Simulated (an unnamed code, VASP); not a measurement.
# One calculation of ZrTiN2, two programs

File INCAR:

```
ALGO = Normal
EDIFF = 1E-6
ENCUT = 520
GGA = PS
ISIF = 2
ISMEAR = 1
LASPH = True
LCHARG = False
LREAL = False
LWAVE = False
NBANDS = 25
NELM = 60
PREC = Accurate
SIGMA = 0.1
```

File KPOINTS:

```
k-points
0
Gamma
  7 7 5
```

Contents of POSCAR:

```
ZrTiN2
1.0
    3.1587430000      0.0000000000      0.0000000000
    0.0000000000      3.1587430000      0.0000000000
    0.0000000000      0.0000000000      4.4596630000
Zr Ti N
1 1 2
Direct
    0.0000000000      0.0000000000      0.0000000000
    0.5000000000      0.5000000000      0.5000000000
    0.0000000000      0.0000000000      0.5000000000
    0.5000000000      0.5000000000      0.0000000000
```

Input for the unnamed code:

```yaml
crystal:
  lattice:
    - [3.158743, 0.0, 0.0]
    - [0.0, 3.158743, 0.0]
    - [0.0, 0.0, 4.459663]
  atoms:
    - { symbol: Zr, position: [0.0, 0.0, 0.0] }
    - { symbol: Ti, position: [0.5, 0.5, 0.5] }
    - { symbol: "N", position: [0.0, 0.0, 0.5] }
    - { symbol: "N", position: [0.5, 0.5, 0.0] }
basis:
  ecutwfc: 510.0
kpoints:
  mp_grid:
    grid: [7, 7, 5]
    shift: [0.0, 0.0, 0.0]
hamiltonian:
  xc: pbesol
scf:
  occupations:
    method: cold
    width: 0.1
output:
  stress: true
```

Alike in both runs: task single point; functional PBEsol; k mesh 7 × 7 × 5; no spin polarisation.

```csv
,VASP,unnamed code
version,VASP 6.6.1,unnamed code
potentials or method,"VASP PAW PBE potentials, release 64 (Zr_sv, Ti_sv, N), cutoff 520 eV","plane waves, PAW"
occupations,"methfessel-paxton of order 1, width 0.1 eV","cold, width 0.1 eV"
valence electrons in the cell,34,34
```

```csv
,VASP,unnamed code,unnamed code less VASP
pressure (GPa),-9.7,-10.2,-0.45
"traceless stress, the component that is largest in VASP (GPa)",-1.82,-1.80,+0.017
```

VASP's potentials were made for PBE, not for PBEsol.
